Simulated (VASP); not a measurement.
Write the native input for VASP 6.6.1 that does the following.

* Task: single point
* Functional: PBE
* Potentials or basis: VASP PAW PBE potentials, release 64 (Cs_sv, O)
* Cutoff: 520 eV
* k mesh: 6 × 6 × 1
* Occupations: fermi-dirac, width 0.05 eV
* Spin: no spin polarisation
* Dipole correction: yes
* Further INCAR settings: ALGO = Normal; EDIFF = 1e-07; NBANDS = 54

The structure of CsO2 lies in POSCAR:

```
CsO2
1.0
    4.8505040460      0.0000000000      0.0000000000
    0.7182471073      4.7970314355      0.0000000000
    0.0000000000      0.0000000000     24.4971511781
Cs O
4 8
Direct
    0.5000000000      0.5000000000      0.3061580486
    0.0000000000      0.0000000000      0.4353860162
    0.5000000000      0.5000000000      0.5646139838
    0.0000000000      0.0000000000      0.6938419514
    0.0811000000      0.0811000000      0.3061580486
    0.9189000000      0.9189000000      0.3061580486
    0.5811000000      0.5811000000      0.4353860162
    0.4189000000      0.4189000000      0.4353860162
    0.0811000000      0.0811000000      0.5646139838
    0.9189000000      0.9189000000      0.5646139838
    0.5811000000      0.5811000000      0.6938419514
    0.4189000000      0.4189000000      0.6938419514
```

The cell isn't the ideal one: the (1 1 0) slab of CsO2, cut from the database cell, not relaxed.

The input as run:

INCAR

```
ALGO = Normal
DIPOL = 0.5 0.5 0.500
EDIFF = 1E-7
ENCUT = 520
GGA = PE
IDIPOL = 3
ISIF = 2
ISMEAR = -1
LASPH = True
LCHARG = True
LDIPOL = True
LELF = True
LREAL = False
LVACPOTAV = True
LVHAR = True
LWAVE = False
NBANDS = 54
NELM = 80
PREC = Accurate
SIGMA = 0.05
```

KPOINTS

```
k-points
0
Gamma
  6 6 1
```

Potentials or basis: VASP PAW PBE potentials, release 64 (Cs_sv, O).

Run with:

```console
$ cat potpaw_PBE.64/Cs_sv/POTCAR potpaw_PBE.64/O/POTCAR > POTCAR
$ mpirun -np 1 vasp_std > vasp.out
```

It gave:

```
Largest force                   : 10.865 eV/Å
Band gap on the k mesh          : none (metal or under the smearing width)
Work function of the upper face : 2.63 eV
Work function of the lower face : 2.63 eV
```

Caveat: the standard files for N, O and F lose accuracy on very short bonds.

Run time: 17 min on 1 thread of Intel(R) Xeon(R) Platinum 8259CL CPU @ 2.50GHz (Skylake/Cascade Lake), with other jobs on the host, peak memory 0.7 GiB.
